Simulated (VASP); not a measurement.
**MgBr2: NMR shieldings**

What are the shielding tensors of MgBr2? The cell is of the CdI2 type, one of the forms listed for this formula, which need not be the common one. The start is a cell from a database of measured crystal structures.

Calculated with VASP 6.6.1; LDA; plane waves and PAW (Br, Mg), in the first sound run; inputs show where later runs differ.

The database entry behind the starting cell has ideal inner coordinates that were not refined, so it need not match the best structure at ambient conditions.

## Step 1: The starting structure

The structure is trigonal, space group P-3m1 (No. 164). The conventional cell has a = 3.810 Å, b = 3.810 Å, c = 6.260 Å, α = 90.00°, β = 90.00°, γ = 120.00°. Br has 3 Mg at 2.70 Å nearest. Mg has 6 Br at 2.70 Å nearest. Farther neighbours and most contacts between anions are not listed.

## Step 2: Ground state

A ground-state run shows first whether the cell has a gap, which the next steps need; its size sets how fine their mesh has to be.

File INCAR:

```
SYSTEM = MgBr2
PREC = Accurate
ENCUT = 400
EDIFF = 1E-07
NELM = 100
ISMEAR = 0
SIGMA = 0.01
LREAL = .FALSE.
ALGO = Normal
GGA = CA
NBANDS = 14
LORBIT = 11
LWAVE = .FALSE.
LCHARG = .FALSE.
KPAR = 2
```

File POSCAR:

```
MgBr2
1.0
    3.8100000000      0.0000000000      0.0000000000
   -1.9050000000      3.2995567884      0.0000000000
    0.0000000000      0.0000000000      6.2600000000
Br Mg
2 1
Direct
    0.6666666667      0.3333333333      0.7500000000
    0.3333333333      0.6666666667      0.2500000000
    0.0000000000      0.0000000000      0.0000000000
```

File KPOINTS:

```
Automatic mesh
0
Gamma
6 6 3
0 0 0
```

Potentials, in the order of the species: Br and Mg (PBE family, release 64).

Started as:

```sh
$ mpirun -np 2 vasp_std
```

Log:

```text
[banner, memory and clock lines left out]
running    2 mpi-ranks, on    1 nodes
 distrk:  each k-point on    1 cores,    2 groups
 distr:  one band on    1 cores,    1 groups

 POSCAR found type information on POSCAR BrMg
 POSCAR found :  2 types and       3 ions
|                                                                             |
|               ----> ADVICE to this user running VASP <----                  |
|                                                                             |
|     You enforced a specific xc type in the INCAR file but a different       |
|     [... a line on the potential file left out ...]
|     I HOPE YOU KNOW WHAT YOU ARE DOING!                                     |
|                                                                             |

 LDA part: xc-table for (Slater(with rela. corr.)+CA(PZ))
 , standard interpolation
 POSCAR, INCAR and KPOINTS ok, starting setup
 FFT: planning ... GRIDC
 FFT: planning ... GRID_SOFT
 FFT: planning ... GRID
 WAVECAR not read
 entering main loop
       N       E                     dE             d eps       ncg     rms          rms(c)
DAV:   1     0.780426434285E+02    0.78043E+02   -0.56256E+03   476   0.760E+02
DAV:   2    -0.452894559882E+01   -0.82572E+02   -0.75762E+02   678   0.148E+02
DAV:   3    -0.107981907992E+02   -0.62692E+01   -0.62439E+01   620   0.476E+01
DAV:   4    -0.108552057195E+02   -0.57015E-01   -0.57008E-01   548   0.551E+00
DAV:   5    -0.108557155671E+02   -0.50985E-03   -0.50983E-03   644   0.525E-01    0.420E+00
DAV:   6    -0.106512214297E+02    0.20449E+00   -0.21602E-01   524   0.254E+00    0.249E+00
DAV:   7    -0.106142793291E+02    0.36942E-01   -0.99563E-02   554   0.169E+00    0.830E-01
DAV:   8    -0.106114494309E+02    0.28299E-02   -0.69242E-03   554   0.509E-01    0.582E-02
DAV:   9    -0.106113834341E+02    0.65997E-04   -0.37950E-04   602   0.149E-01    0.593E-02
DAV:  10    -0.106113790561E+02    0.43780E-05   -0.29133E-05   566   0.346E-02    0.269E-02
DAV:  11    -0.106113781459E+02    0.91017E-06   -0.47813E-06   584   0.137E-02    0.567E-03
DAV:  12    -0.106113778719E+02    0.27405E-06   -0.11032E-06   566   0.656E-03    0.345E-03
DAV:  13    -0.106113778711E+02    0.81980E-09   -0.43232E-08   388   0.133E-03
   1 F= -.10611378E+02 E0= -.10611378E+02  d E =-.843117E-57
```

Run time: 6.6 s. Hardware: 2 MPI ranks of Intel Xeon 6975P-C (Granite Rapids), shared host; peak memory 0.28 GiB; 9.5 s of CPU time.

Lines that name or quote the potential files are left out of all logs, and their timing lines are given in words.

From OUTCAR (step 2):

```text
ion  position               nearest neighbor table
   1  0.667  0.333  0.750-   3 2.70   3 2.70   3 2.70
   2  0.333  0.667  0.250-   3 2.70   3 2.70   3 2.70
   3  0.000  0.000  0.000-   1 2.70   2 2.70   2 2.70   1 2.70   1 2.70   2 2.70

  LATTYP: Found a hexagonal cell.
 ALAT       =     3.8100000000
 C/A-ratio  =     1.6430446194

 Subroutine GETGRP returns: Found 12 space group operations
 (whereof 12 operations were pure point group operations)

The static configuration has the point symmetry D_3d.

 Found     17 irreducible k-points:

   k-points           NKPTS =     17   k-points in BZ     NKDIM =     17   number of bands    NBANDS=     14

   dimension x,y,z NGX =    28 NGY =   28 NGZ =   42
   dimension x,y,z NGXF=    56 NGYF=   56 NGZF=   84

   ENCUT  =  400.0 eV  29.40 Ry    5.42 a.u.   6.21  6.21 10.21*2*pi/ulx,y,z

   NELECT =      16.0000    total number of electrons

 k-points in reciprocal lattice and weights: Automatic mesh
   0.00000000  0.00000000  0.00000000       0.009
   0.16666667  0.00000000  0.00000000       0.056
   0.33333333  0.00000000  0.00000000       0.056
   0.50000000  0.00000000  0.00000000       0.028
   0.16666667  0.16666667  0.00000000       0.056
   0.33333333  0.16666667  0.00000000       0.111
   0.33333333  0.33333333  0.00000000       0.019
   0.00000000  0.00000000  0.33333333       0.019
   0.16666667  0.00000000  0.33333333       0.056
[...]
-0.16666667  0.50000000  0.33333333       0.111
   0.33333333  0.33333333  0.33333333       0.037

 average (electrostatic) potential at core
       1 -63.6372       2 -63.6372       3 -39.3569

 E-fermi :   0.2412

 k-point     1 :       0.0000    0.0000    0.0000
  band No.  band energies     occupation
    ...
      4      -0.3162      2.00000
      5      -0.3162      2.00000
      6       0.0763      2.00000
      7       0.0763      2.00000
      8       0.1309      2.00000
      9       4.0802      0.00000
     10       5.8923      0.00000
     11       8.9666      0.00000
     12       8.9666      0.00000
     13       9.5298      0.00000
    ...

 k-point     2 :       0.1667    0.0000    0.0000
  band No.  band energies     occupation
    ...
      4      -1.2399      2.00000
      5      -0.8033      2.00000
      6      -0.5769      2.00000
      7       0.0001      2.00000
      8       0.0236      2.00000
      9       5.1462      0.00000
     10       6.7828      0.00000
     11       7.8586      0.00000
     12       9.0512      0.00000
     13       9.2747      0.00000
    ...

 k-point     3 :       0.3333    0.0000    0.0000
  band No.  band energies     occupation
    ...
      4      -2.4187      2.00000
      5      -1.8536      2.00000
      6      -0.9789      2.00000
      7      -0.3599      2.00000
      8      -0.2085      2.00000
      9       5.7337      0.00000
     10       6.5037      0.00000
     11       7.3018      0.00000
     12       9.1024      0.00000
     13       9.1374      0.00000
    ...

  Total       -1.1203271     -1.1203271     -1.6339816      0.0000000      0.0000000      0.0000000
  in kB      -22.8086995    -22.8086995    -33.2661721      0.0000000      0.0000000      0.0000000
  external PRESSURE =     -26.2945237 kB  Pullay stress =       0.0000000 kB

  energy-cutoff  :      400.00
  volume of cell :       78.70
      direct lattice vectors                 reciprocal lattice vectors
     3.810000000  0.000000000  0.000000000     0.262467192  0.151535504  0.000000000
    -1.905000000  3.299556788  0.000000000     0.000000000  0.303071007  0.000000000
     0.000000000  0.000000000  6.260000000     0.000000000  0.000000000  0.159744409

 POSITION                                       TOTAL-FORCE (eV/Angst)
 -----------------------------------------------------------------------------------
      1.90500      1.09985      4.69500        -0.000000      0.000000      0.483468
     -0.00000      2.19970      1.56500         0.000000     -0.000000     -0.483468
      0.00000      0.00000      0.00000         0.000000      0.000000      0.000000
 -----------------------------------------------------------------------------------
    total drift:                                0.000000     -0.000000     -0.000000

  FREE ENERGIE OF THE ION-ELECTRON SYSTEM (eV)
  ---------------------------------------------------
  free  energy   TOTEN  =       -10.6113778711 eV

  energy  without entropy=      -10.6113778711  energy(sigma->0) =      -10.61137787

 total charge
# of ion       s       p       d       tot
------------------------------------------
    1        1.602   3.242   0.012   4.856
    2        1.602   3.242   0.012   4.856
    3        0.136   0.119   0.035   0.291
--------------------------------------------------
tot          3.341   6.603   0.059  10.003

[... 3 further parts left out ...]
```

The gap is read on the k-mesh alone, so it is an upper bound where the band edges lie off the mesh. The PAW data sets were made with PBE, though LDA sets exist; this is a small mismatch.

A gap read on the k-mesh alone can miss the band edges.

This step gave:

```
free energy (TOTEN)            : -10.61 eV
Fermi energy                   : 0.2412 eV
pressure                       : -2.629 GPa
gap on the k-mesh              : 3.949 eV
least direct gap on the k-mesh : 3.949 eV
```

The cell has a gap of 3.95 eV on this mesh and a pressure of -2.6 GPa, which holds the misfit of the given cell and coordinates with this functional, and any error of cutoff, mesh and data sets. Spin-orbit coupling is left out, which can shift or reorder these edges. Forces of up to 0.48 eV/Å remain in these settings, with PBE data sets under LDA.

(Part 1 of 3 ends here.)

[Lines on the potential files, build, host, timing and source positions are cut from VASP's logs without a mark.]

[Logs are printed without paths, hosts, clocks, repeated set-up lines and the standing remarks that a program may print on its own settings, such as how far it seeks lower states.]

[Hosts, paths, dates, database ids (printed as entryN), source tags and the programs' standing remarks are cut or masked in the printed files.]
